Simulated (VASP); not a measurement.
# MoRh (P-6m2) in VASP: single point with r2SCAN

Aim: the single point of MoRh with r2SCAN.

Everything below comes from runs of VASP 6.6.1. Logs are shortened: lines on timing, memory, paths and dates and some standing lists are left out, and cuts for length are marked.

### 1 The cell of the first run

Symmetry: P-6m2, No. 187, hexagonal system. Conventional cell: a = 2.759 Å, b = 2.759 Å, c = 4.412 Å, α = 90.00°, β = 90.00°, γ = 120.00°. Mo (site symmetry -6m2) has 6 Rh at 2.72 Å and 6 Mo at 2.76 Å within 3.6 Å. Rh (site symmetry -6m2) has 6 Mo at 2.72 Å and 6 Rh at 2.76 Å within 3.6 Å.

### 2 Single point, r2SCAN

The input, POSCAR:

```
MoRh
1.0
    2.7585444222      0.0000028487      0.0000000000
   -1.3792746781      2.3889681228      0.0000000000
    0.0000000000      0.0000000000      4.4119497045
Mo Rh
1 1
Direct
    0.0000000000      0.0000000000      0.5000000000
    0.3333333333      0.6666666667      0.0000000000
```

The input, INCAR.step1:

```
ALGO     = Normal         # electronic algorithm
EDIFF    = 1E-4           # SCF threshold, eV
ENCUT    = 520            # plane-wave cutoff, eV
GGA      = PE             # functional
ISMEAR   = -1             # smearing method
LASPH    = True           # aspherical terms in the spheres
LCHARG   = False          # write CHGCAR
LREAL    = False          # projectors in reciprocal space
LWAVE    = True           # write WAVECAR
NBANDS   = 22             # bands
NELM     = 80             # most SCF steps
PREC     = Accurate       # precision mode
SIGMA    = 0.05           # smearing width, eV
```

The input, INCAR.step2:

```
ALGO     = Normal         # electronic algorithm
EDIFF    = 1E-7           # SCF threshold, eV
ENCUT    = 520            # plane-wave cutoff, eV
ISIF     = 2              # what is computed and relaxed
ISMEAR   = -1             # smearing method
ISTART   = 1            
LASPH    = True           # aspherical terms in the spheres
LCHARG   = True           # write CHGCAR
LELF     = True           # ELF
LMIXTAU  = True         
LREAL    = False          # projectors in reciprocal space
LVHAR    = True         
LWAVE    = False          # write WAVECAR
METAGGA  = R2SCAN         # meta-GGA
NBANDS   = 22             # bands
NELM     = 80             # most SCF steps
PREC     = Accurate       # precision mode
SIGMA    = 0.05           # smearing width, eV
```

The input, KPOINTS:

```
k-points
0
Gamma
  17 17 9
```

Potentials or basis: VASP PAW PBE potentials, release 64 (Mo_sv, Rh_pv).

Run with:

```bash
cat potpaw_PBE.64/Mo_sv/POTCAR potpaw_PBE.64/Rh_pv/POTCAR > POTCAR
cp INCAR.step1 INCAR
mpirun -np 1 vasp_std > vasp.out
cp INCAR.step2 INCAR
mpirun -np 1 vasp_std > vasp.out
```

OUTCAR:

```text
EDIFF = 1E-7
   ENCUT = 520
   ISIF = 2
   ISMEAR = -1
   ISTART = 1
   LASPH = True
   LREAL = False
   METAGGA = R2SCAN
   NELM = 80
   PREC = Accurate

 ion  position               nearest neighbor table
   1  0.000  0.000  0.500-   2 2.72   2 2.72   2 2.72   2 2.72   2 2.72   2 2.72
   2  0.333  0.667  0.000-   1 2.72   1 2.72   1 2.72   1 2.72   1 2.72   1 2.72

  LATTYP: Found a hexagonal cell.
 ALAT       =     2.7585444222
 C/A-ratio  =     1.5993759858

  Lattice vectors:

 A1 = (   2.7585444222,   0.0000028487,   0.0000000000)
 A2 = (  -1.3792746781,   2.3889681228,   0.0000000000)
 A3 = (   0.0000000000,   0.0000000000,   4.4119497045)

Analysis of symmetry for initial positions (statically):
=====================================================================
 Subroutine PRICEL returns:
 Original cell was already a primitive cell.

 Routine SETGRP: Setting up the symmetry group for a
 hexagonal supercell.

 Subroutine GETGRP returns: Found 12 space group operations
 (whereof 12 operations were pure point group operations)
 out of a pool of 24 trial point group operations.

The static configuration has the point symmetry D_3h.

Analysis of symmetry for dynamics (positions and initial velocities):
=====================================================================
 Subroutine PRICEL returns:
 Original cell was already a primitive cell.

 Routine SETGRP: Setting up the symmetry group for a
 hexagonal supercell.

 Subroutine GETGRP returns: Found 12 space group operations
 (whereof 12 operations were pure point group operations)
 out of a pool of 24 trial point group operations.

The dynamic configuration has the point symmetry D_3h.

 Subroutine INISYM returns: Found 12 space group operations
 (whereof 12 operations are pure point group operations),
 and found     1 'primitive' translations

----------------------------------------------------------------------------------------

                                     Primitive cell

  volume of cell :      29.0751

  direct lattice vectors                    reciprocal lattice vectors
     2.758544422  0.000002849  0.000000000     0.362509806  0.209295633  0.000000000
    -1.379274678  2.388968123  0.000000000    -0.000000432  0.418590518  0.000000000
     0.000000000  0.000000000  4.411949704     0.000000000  0.000000000  0.226657162

  length of vectors
     2.758544422  2.758544422  4.411949704     0.418590518  0.418590518  0.226657162

  position of ions in fractional coordinates (direct lattice)
[... 71 lines left out ...]
   ISTART =      1    job   : 0-new  1-cont  2-samecut
   ICHARG =      0    charge: 1-file 2-atom 10-const
   ISPIN  =      1    spin polarized calculation?
   LNONCOLLINEAR =      F non collinear calculations
   LSORBIT =      F    spin-orbit coupling
   LASPH  =      T    aspherical Exc in radial PAW
   ENCUT  =  520.0 eV  38.22 Ry    6.18 a.u.   5.13  5.13  8.20*2*pi/ulx,y,z
   NELM   =     80;   NELMIN=  2; NELMDL=  0     # of ELM steps
   EDIFF  = 0.1E-06   stopping-criterion for ELM
   LREAL  =      F    real-space projection
   EDIFFG = 0.1E-05   stopping-criterion for IOM
   NSW    =      0    number of steps for IOM
   IBRION =     -1    ionic relax: 0-MD 1-quasi-New 2-CG
   NFREE  =      0    steps in history (QN), initial steepest desc. (CG)
   ISIF   =      2    stress and relaxation
   ISYM   =      2    0-nonsym 1-usesym 2-fastsym
   POTIM  = 0.5000    time-step for ionic-motion
   TEBEG  =    0.0;   TEEND  =   0.0 temperature during run
   PSTRESS=    0.0 pullay stress
   NELECT =      29.0000    total number of electrons
   NUPDOWN=      -1.0000    fix difference up-down
   EMIN   =  10.00;   EMAX   =-10.00  energy-range for DOS
   EFERMI =   0.00;   METHOD = LEGACY
   ISMEAR =    -1;   SIGMA  =   0.05  broadening in eV -4-tet -1-fermi 0-gaus
   EFERMI_NEDOS =   21; number of points for ismear=-14 and -15
   IALGO  =     38    algorithm
   IMIX   =      4    mixing-type and parameters
     AMIX     =   0.40;   BMIX     =  1.00
     AMIX_MAG =   1.60;   BMIX_MAG =  1.00
  volume/ion in A,a.u.               =      14.54        98.10
  Fermi-wavevector in a.u.,A,eV,Ry     =   1.635688  3.091002 36.402047  2.675475
  Thomas-Fermi vector in A             =   2.727119
   LORBIT       =      0    0 simple, 1 ext, 2 COOP (PROOUT), +10 PAW based schemes
   METAGGA = R2SCAN    functional components
   LHFCALC =     F    Hartree Fock is set to
   AEXX    =    0.0000 exact exchange contribution
   IVDW    =     0    specifies the selected vdW correction
   LEPSILON=     F    determine dielectric tensor
   LRPA    =     F    only Hartree local field effects (RPA)
 non-spin polarized calculation
  energy-cutoff  :      520.00
  volume of cell :       29.08
 maximum number of plane-waves:       802
 NGX is ok and might be reduce to    24
   NGX = 11   NGY = 11   NGZ = 17

 number of electron      29.0000000 magnetization

 Free energy of the ion-electron system (eV)
  ---------------------------------------------------
  ext. energy  EPLUGINS =         0.00000000
  ---------------------------------------------------
  free energy    TOTEN  =       -50.39522035 eV

  energy without entropy =      -50.38283639  energy(sigma->0) =      -50.38902837

 E-fermi :  12.2358     XC(G=0): -14.9810

 val. band max:       12.2285774676   @ k =   0.2353   0.0000   0.1111
 cond. band min:      12.2568422512   @ k =   0.4118   0.0000   0.3333
 fundamental gap:      0.0282647837
 Fermi energy:        12.2357629012

 k-point     1 :       0.0000    0.0000    0.0000
  band No.  band energies     occupation
      1     -50.6984      2.00000
      2     -36.0071      2.00000
      3     -35.6181      2.00000
      4     -35.6181      2.00000
      5     -24.1084      2.00000
      6     -23.2830      2.00000
[... 589 lines left out ...]
     21      25.9865      0.00000
     22      26.3114      0.00000

 [... further k-points ...]
[... 5 lines left out ...]
  --------------------------------------------------------------------------------------
  -------------------------------------------------------------------------------------
  Total        0.2040421      0.2040421      0.2275884      0.0000000      0.0000000      0.0000000
  in kB       11.2436992     11.2436992     12.5412126      0.0000000      0.0000000      0.0000000
  external PRESSURE =      11.6762037 kB  Pullay stress =       0.0000000 kB

 VOLUME and BASIS-vectors are now :
 -----------------------------------------------------------------------------
  energy-cutoff  :      520.00
  volume of cell :       29.08
      direct lattice vectors                 reciprocal lattice vectors
     2.758544422  0.000002849  0.000000000     0.362509806  0.209295633  0.000000000
    -1.379274678  2.388968123  0.000000000    -0.000000432  0.418590518  0.000000000
     0.000000000  0.000000000  4.411949704     0.000000000  0.000000000  0.226657162

 POSITION                                       TOTAL-FORCE (eV/Angst)
 -----------------------------------------------------------------------------------
      0.00000      0.00000      2.20597         0.000000     -0.000000      0.000000
     -0.00000      1.59265      0.00000        -0.000000      0.000000      0.000000
 -----------------------------------------------------------------------------------
    total drift:                                0.000000     -0.000000     -0.000000

  FREE ENERGIE OF THE ION-ELECTRON SYSTEM (eV)
  ---------------------------------------------------
  free  energy   TOTEN  =       -50.3952203535 eV

  energy  without entropy=      -50.3828363851  energy(sigma->0) =      -50.38902837
```

OUTCAR.step1:

```text
EDIFF = 1E-4
   ENCUT = 520
   GGA = PE
   ISMEAR = -1
   LASPH = True
[... 822 lines left out ...]
      0.00000      0.00000      2.20597         0.000000      0.000000      0.000000
     -0.00000      1.59265      0.00000        -0.000000      0.000000      0.000000
 -----------------------------------------------------------------------------------
    total drift:                                0.000000     -0.000000     -0.000000

  FREE ENERGIE OF THE ION-ELECTRON SYSTEM (eV)
  ---------------------------------------------------
  free  energy   TOTEN  =       -18.4041368541 eV

  energy  without entropy=      -18.3910933697  energy(sigma->0) =      -18.39761511
```

OSZICAR.step1:

```text
N       E                     dE             d eps       ncg     rms          rms(c)
DAV:   1     0.318046975691E+03    0.31805E+03   -0.18043E+04  7260   0.144E+03
DAV:   2    -0.125423025699E+02   -0.33059E+03   -0.32018E+03  7800   0.460E+02
DAV:   3    -0.195325597937E+02   -0.69903E+01   -0.69388E+01  8538   0.730E+01
DAV:   4    -0.195698034780E+02   -0.37244E-01   -0.37240E-01  8030   0.558E+00
DAV:   5    -0.195702651473E+02   -0.46167E-03   -0.46167E-03  8736   0.618E-01    0.176E+01
DAV:   6    -0.187679139801E+02    0.80235E+00   -0.43433E+00  8358   0.171E+01    0.735E+00
DAV:   7    -0.190649783203E+02   -0.29706E+00   -0.75478E+00  8448   0.147E+01    0.661E+00
DAV:   8    -0.184090798722E+02    0.65590E+00   -0.26808E+00  8346   0.959E+00    0.838E-01
DAV:   9    -0.184049839935E+02    0.40959E-02   -0.20938E-02  8118   0.108E+00    0.446E-01
DAV:  10    -0.184041376788E+02    0.84631E-03   -0.13995E-03  8676   0.349E-01    0.127E-01
DAV:  11    -0.184041368541E+02    0.82467E-06   -0.19634E-04  5158   0.106E-01
   1 F= -.18404137E+02 E0= -.18397615E+02  d E =-.130435E-01
```

It took 16 min on 1 thread of AMD EPYC 7R13, shared host; peak memory 0.21 GiB.

What came out:

- Free energy: -50.3952 eV
- Pressure: 1.2 GPa

Levels at points of the mesh, in eV from the Fermi level:
```tsv
k point	band 13	band 14	band 15	band 16	band 17	band 18
(0.00, 0.00, 0.00)	-1.53	-1.53	-0.58	-0.58	1.34	2.72
```

Caveat: the PAW data sets were made with another functional, which shifts forces and pressure a little.
